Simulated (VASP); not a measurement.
# BI3 (P6_3/m) in VASP: electric field gradients with r2SCAN

Aim: the electric field gradients of BI3 with r2SCAN.

Everything below comes from runs of VASP 6.6.1. Logs are shortened: lines on timing, memory, paths and dates and some standing lists are left out, and cuts for length are marked.

### Step 1. The cell of the first run

Symmetry: P6_3/m, No. 176, hexagonal system. The conventional cell has a = 6.991 Å, b = 6.991 Å, c = 7.364 Å, α = 90.00°, β = 90.00°, γ = 120.00°. Within 2.8 Å of B (site symmetry -6) lie 3 I at 2.12 Å. Within 2.8 Å of I (site symmetry m) lie 1 B at 2.12 Å.

### Step 2. Electric field gradients, r2SCAN

POSCAR

```
BI3
1.0
    6.9909013011      0.0000000000      0.0000000000
   -3.4954506505      6.0542981221      0.0000000000
    0.0000000000      0.0000000000      7.3642000000
B I
2 6
Direct
    0.3333333333      0.6666666667      0.2500000000
    0.6666666667      0.3333333333      0.7500000000
    0.0398054614      0.3536254753      0.2500000000
    0.6861799861      0.0398054614      0.7500000000
    0.6463745247      0.6861799861      0.2500000000
    0.9601945386      0.6463745247      0.7500000000
    0.3138200139      0.9601945386      0.2500000000
    0.3536254753      0.3138200139      0.7500000000
```

INCAR.step1

```
PREC = Accurate
ENCUT = 520
ISMEAR = -1
SIGMA = 0.02
LREAL = False
LASPH = True
NELM = 100
NBANDS = 34
GGA = PE
ALGO = Normal
EDIFF = 1E-4
LWAVE = True
LCHARG = False
```

INCAR.step2

```
PREC = Accurate
ENCUT = 520
EDIFF = 1E-8
ISMEAR = -1
SIGMA = 0.02
LREAL = False
LASPH = True
NELM = 100
ALGO = Normal
ISIF = 2
LWAVE = False
LCHARG = False
METAGGA = R2SCAN
LMIXTAU = True
LEFG = True
NBANDS = 34
ISTART = 1
```

KPOINTS

```
regular mesh
0
Gamma
  5 5 4
```

Potentials or basis: VASP PAW PBE potentials, release 64 (B, I).

Launch:

```bash
$ cat potpaw_PBE.64/B/POTCAR potpaw_PBE.64/I/POTCAR > POTCAR
$ cp INCAR.step1 INCAR
$ mpirun -np 1 vasp_std > vasp.out
$ cp INCAR.step2 INCAR
$ mpirun -np 1 vasp_std > vasp.out
```

OUTCAR:

```text
PREC = Accurate
   ENCUT = 520
   EDIFF = 1E-8
   ISMEAR = -1
   LREAL = False
   LASPH = True
   NELM = 100
   ISIF = 2
   METAGGA = R2SCAN
   ISTART = 1

 ion  position               nearest neighbor table
   1  0.333  0.667  0.250-   7 2.12   3 2.12   5 2.12
   2  0.667  0.333  0.750-   4 2.12   6 2.12   8 2.12
   3  0.040  0.354  0.250-   1 2.12
   4  0.686  0.040  0.750-   2 2.12
   5  0.646  0.686  0.250-   1 2.12
   6  0.960  0.646  0.750-   2 2.12
   7  0.314  0.960  0.250-   1 2.12
   8  0.354  0.314  0.750-   2 2.12

  LATTYP: Found a hexagonal cell.
 ALAT       =     6.9909013011
 C/A-ratio  =     1.0533977928

  Lattice vectors:

 A1 = (   6.9909013011,   0.0000000000,   0.0000000000)
 A2 = (  -3.4954506505,   6.0542981221,   0.0000000000)
 A3 = (   0.0000000000,   0.0000000000,   7.3642000000)

Analysis of symmetry for initial positions (statically):
=====================================================================
 Subroutine PRICEL returns:
 Original cell was already a primitive cell.

 Routine SETGRP: Setting up the symmetry group for a
 hexagonal supercell.

 Subroutine GETGRP returns: Found 12 space group operations
 (whereof  6 operations were pure point group operations)
 out of a pool of 24 trial point group operations.

The static configuration has the point symmetry S_6 .
 The point group associated with its full space group is C_6h.

Analysis of symmetry for dynamics (positions and initial velocities):
=====================================================================
 Subroutine PRICEL returns:
 Original cell was already a primitive cell.

 Routine SETGRP: Setting up the symmetry group for a
 hexagonal supercell.

 Subroutine GETGRP returns: Found 12 space group operations
 (whereof  6 operations were pure point group operations)
 out of a pool of 24 trial point group operations.

The dynamic configuration has the point symmetry S_6 .
 The point group associated with its full space group is C_6h.

 Subroutine INISYM returns: Found 12 space group operations
 (whereof  6 operations are pure point group operations),
 and found     1 'primitive' translations

----------------------------------------------------------------------------------------

                                     Primitive cell

  volume of cell :     311.6898

  direct lattice vectors                    reciprocal lattice vectors
     6.990901301  0.000000000  0.000000000     0.143043072  0.082585956  0.000000000
    -3.495450651  6.054298122  0.000000000     0.000000000  0.165171913  0.000000000
     0.000000000  0.000000000  7.364200000     0.000000000  0.000000000  0.135792075

  length of vectors
     6.990901301  6.990901301  7.364200000     0.165171913  0.165171913  0.135792075

  position of ions in fractional coordinates (direct lattice)
     0.333333333  0.666666667  0.250000000
     0.666666667  0.333333333  0.750000000
     0.039805461  0.353625475  0.250000000
     0.686179986  0.039805461  0.750000000
     0.646374525  0.686179986  0.250000000
     0.960194539  0.646374525  0.750000000
     0.313820014  0.960194539  0.250000000
     0.353625475  0.313820014  0.750000000

  ion indices of the primitive-cell ions
   primitive index   ion index
                 1           1
                 2           2
                 3           3
                 4           4
                 5           5
                 6           6
                 7           7
                 8           8

[... 60 lines left out ...]
   NELM   =    100;   NELMIN=  2; NELMDL=  0     # of ELM steps
   EDIFF  = 0.1E-07   stopping-criterion for ELM
   LREAL  =      F    real-space projection
   EDIFFG = 0.1E-06   stopping-criterion for IOM
   NSW    =      0    number of steps for IOM
   IBRION =     -1    ionic relax: 0-MD 1-quasi-New 2-CG
   NFREE  =      0    steps in history (QN), initial steepest desc. (CG)
   ISIF   =      2    stress and relaxation
   ISYM   =      2    0-nonsym 1-usesym 2-fastsym
   POTIM  = 0.5000    time-step for ionic-motion
   TEBEG  =    0.0;   TEEND  =   0.0 temperature during run
   PSTRESS=    0.0 pullay stress
   NELECT =      48.0000    total number of electrons
   NUPDOWN=      -1.0000    fix difference up-down
   EMIN   =  10.00;   EMAX   =-10.00  energy-range for DOS
   EFERMI =   0.00;   METHOD = LEGACY
   ISMEAR =    -1;   SIGMA  =   0.02  broadening in eV -4-tet -1-fermi 0-gaus
   EFERMI_NEDOS =   21; number of points for ismear=-14 and -15
   IALGO  =     38    algorithm
   IMIX   =      4    mixing-type and parameters
     AMIX     =   0.40;   BMIX     =  1.00
     AMIX_MAG =   1.60;   BMIX_MAG =  1.00
  volume/ion in A,a.u.               =      38.96       262.92
  Fermi-wavevector in a.u.,A,eV,Ry     =   0.877501  1.658237 10.476600  0.770008
  Thomas-Fermi vector in A             =   1.997458
   LORBIT       =      0    0 simple, 1 ext, 2 COOP (PROOUT), +10 PAW based schemes
   METAGGA = R2SCAN    functional components
   LHFCALC =     F    Hartree Fock is set to
   AEXX    =    0.0000 exact exchange contribution
   IVDW    =     0    specifies the selected vdW correction
   LEPSILON=     F    determine dielectric tensor
   LRPA    =     F    only Hartree local field effects (RPA)
 non-spin polarized calculation
  energy-cutoff  :      520.00
  volume of cell :      311.69
 maximum number of plane-waves:      8423
 NGX is ok and might be reduce to    54
   NGX = 25   NGY = 25   NGZ = 27

 number of electron      47.9999997 magnetization

 Free energy of the ion-electron system (eV)
  ---------------------------------------------------
  ext. energy  EPLUGINS =         0.00000000
  ---------------------------------------------------
  free energy    TOTEN  =      -162.84265949 eV

  energy without entropy =     -162.84265949  energy(sigma->0) =     -162.84265949

 E-fermi :   1.4352     XC(G=0):  -7.9644

 val. band max:        0.9739152435   @ k =   0.4000   0.2000   0.0000
 cond. band min:       3.9268892095   @ k =   0.0000   0.0000   0.2500
 fundamental gap:      2.9529739660
 Fermi energy:         1.4352127193

 k-point     1 :       0.0000    0.0000    0.0000
  band No.  band energies     occupation
      1     -12.4063      2.00000
      2     -12.1333      2.00000
      3     -10.9728      2.00000
      4     -10.9728      2.00000
      5     -10.9584      2.00000
      6     -10.9584      2.00000
[... 544 lines left out ...]
     33       7.9024      0.00000
     34       7.9024      0.00000

------------------------ aborting loop because EDIFF is reached ----------------------------------------

  FORCE on cell =-STRESS in cart. coord.  units (eV):
  Direction    XX          YY          ZZ          XY          YZ          ZX
  --------------------------------------------------------------------------------------
  -------------------------------------------------------------------------------------
  Total        0.6230039      0.6230039      0.7423910      0.0000003      0.0000000      0.0000000
  in kB        3.2024238      3.2024238      3.8161088      0.0000017      0.0000000      0.0000000
  external PRESSURE =       3.4069855 kB  Pullay stress =       0.0000000 kB

 VOLUME and BASIS-vectors are now :
 -----------------------------------------------------------------------------
  energy-cutoff  :      520.00
  volume of cell :      311.69
      direct lattice vectors                 reciprocal lattice vectors
     6.990901301  0.000000000  0.000000000     0.143043072  0.082585956  0.000000000
    -3.495450651  6.054298122  0.000000000     0.000000000  0.165171913  0.000000000
     0.000000000  0.000000000  7.364200000     0.000000000  0.000000000  0.135792075

 POSITION                                       TOTAL-FORCE (eV/Angst)
 -----------------------------------------------------------------------------------
     -0.00000      4.03620      1.84105        -0.000000     -0.000000      0.000000
      3.49545      2.01810      5.52315        -0.000000     -0.000000     -0.000000
     -0.95780      2.14095      1.84105         0.027930      0.082390      0.000000
      4.65788      0.24099      5.52315        -0.057387      0.065383     -0.000000
      2.12023      4.15434      1.84105        -0.085317     -0.017007      0.000000
      4.45325      3.91334      5.52315        -0.027930     -0.082390     -0.000000
     -1.16243      5.81330      1.84105         0.057387     -0.065383      0.000000
      1.37522      1.89996      5.52315         0.085317      0.017007     -0.000000
 -----------------------------------------------------------------------------------
    total drift:                               -0.000000      0.000000     -0.000000

  FREE ENERGIE OF THE ION-ELECTRON SYSTEM (eV)
  ---------------------------------------------------
  free  energy   TOTEN  =      -162.8426594857 eV

  energy  without entropy=     -162.8426594857  energy(sigma->0) =     -162.84265949

 Electric field gradients (V/A^2)
---------------------------------------------------------------------
 ion       V_xx      V_yy      V_zz      V_xy      V_xz      V_yz
---------------------------------------------------------------------
   1     -12.809   -12.809    25.618     0.000    -0.000     0.000
   2     -12.809   -12.809    25.618     0.000     0.000    -0.000
   3    -264.050   442.314  -178.264   476.001     0.000    -0.000
   4    -146.506   324.770  -178.264  -543.865    -0.000     0.000
   5     677.952  -499.688  -178.264    67.864     0.000     0.000
   6    -264.050   442.314  -178.264   476.001    -0.000     0.000
   7    -146.506   324.770  -178.264  -543.865     0.000    -0.000
   8     677.952  -499.688  -178.264    67.864    -0.000    -0.000
---------------------------------------------------------------------

 Electric field gradients after diagonalization (V/A^2)
 (convention: |V_zz| > |V_xx| > |V_yy|)
----------------------------------------------------------------------
 ion       V_xx      V_yy      V_zz     asymmetry (V_yy - V_xx)/ V_zz
----------------------------------------------------------------------
   1     -12.809   -12.809    25.618       0.000
   2     -12.809   -12.809    25.618       0.000
   3    -503.586  -178.264   681.850       0.477
   4    -503.586  -178.264   681.850       0.477
   5    -503.586  -178.264   681.850       0.477
   6    -503.586  -178.264   681.850       0.477
   7    -503.586  -178.264   681.850       0.477
   8    -503.586  -178.264   681.850       0.477
----------------------------------------------------------------------

           NMR quadrupolar parameters

 Cq : quadrupolar parameter    Cq=e*Q*V_zz/h
 eta: asymmetry parameters     (V_yy - V_xx)/ V_zz
 Q  : nuclear electric quadrupole moment in mb (millibarn)
----------------------------------------------------------------------
 ion       Cq(MHz)       eta       Q (mb)
----------------------------------------------------------------------
   1       0.062       0.000       1.000
   2       0.062       0.000       1.000
   3       1.649       0.477       1.000
   4       1.649       0.477       1.000
   5       1.649       0.477       1.000
   6       1.649       0.477       1.000
   7       1.649       0.477       1.000
   8       1.649       0.477       1.000
----------------------------------------------------------------------
```

It took 25 min on 1 thread of Intel Xeon Platinum 8375C at 2.90GHz (Ice Lake), shared host; peak memory 0.45 GiB.

What came out:

* Free energy: -162.8427 eV
* Pressure: 0.3 GPa
* Largest force: 0.087 eV/Å
* Band gap on the k mesh: 2.95 eV (least direct gap 3.17 eV)
* Largest electric field gradient by atom: B +25.6; I +681.9 V/Å²

Forces on the atoms (eV/Å):
```
B    0.000  0.000  0.000
B    0.000  0.000  0.000
I    0.028  0.082  0.000
I   -0.057  0.065  0.000
I   -0.085 -0.017  0.000
I   -0.028 -0.082  0.000
I    0.057 -0.065  0.000
I    0.085  0.017  0.000
```

Electric field gradients, principal values (V/Å²):
| atom | least | middle | greatest (by size) |
| --- | --- | --- | --- |
| 1 B | -12.809 | -12.809 | 25.618 |
| 2 B | -12.809 | -12.809 | 25.618 |
| 3 I | -178.264 | -503.586 | 681.850 |
| 4 I | -178.264 | -503.586 | 681.850 |
| 5 I | -178.264 | -503.586 | 681.850 |
| 6 I | -178.264 | -503.586 | 681.850 |
| 7 I | -178.264 | -503.586 | 681.850 |
| 8 I | -178.264 | -503.586 | 681.850 |

Caveat: without QUAD_EFG the Cq values of the log hold for a quadrupole moment of 1 mb, not for the nuclei; the PAW data sets were made with another functional, which shifts forces and pressure a little; spin-orbit coupling is left out, which moves the levels of the heavy elements.
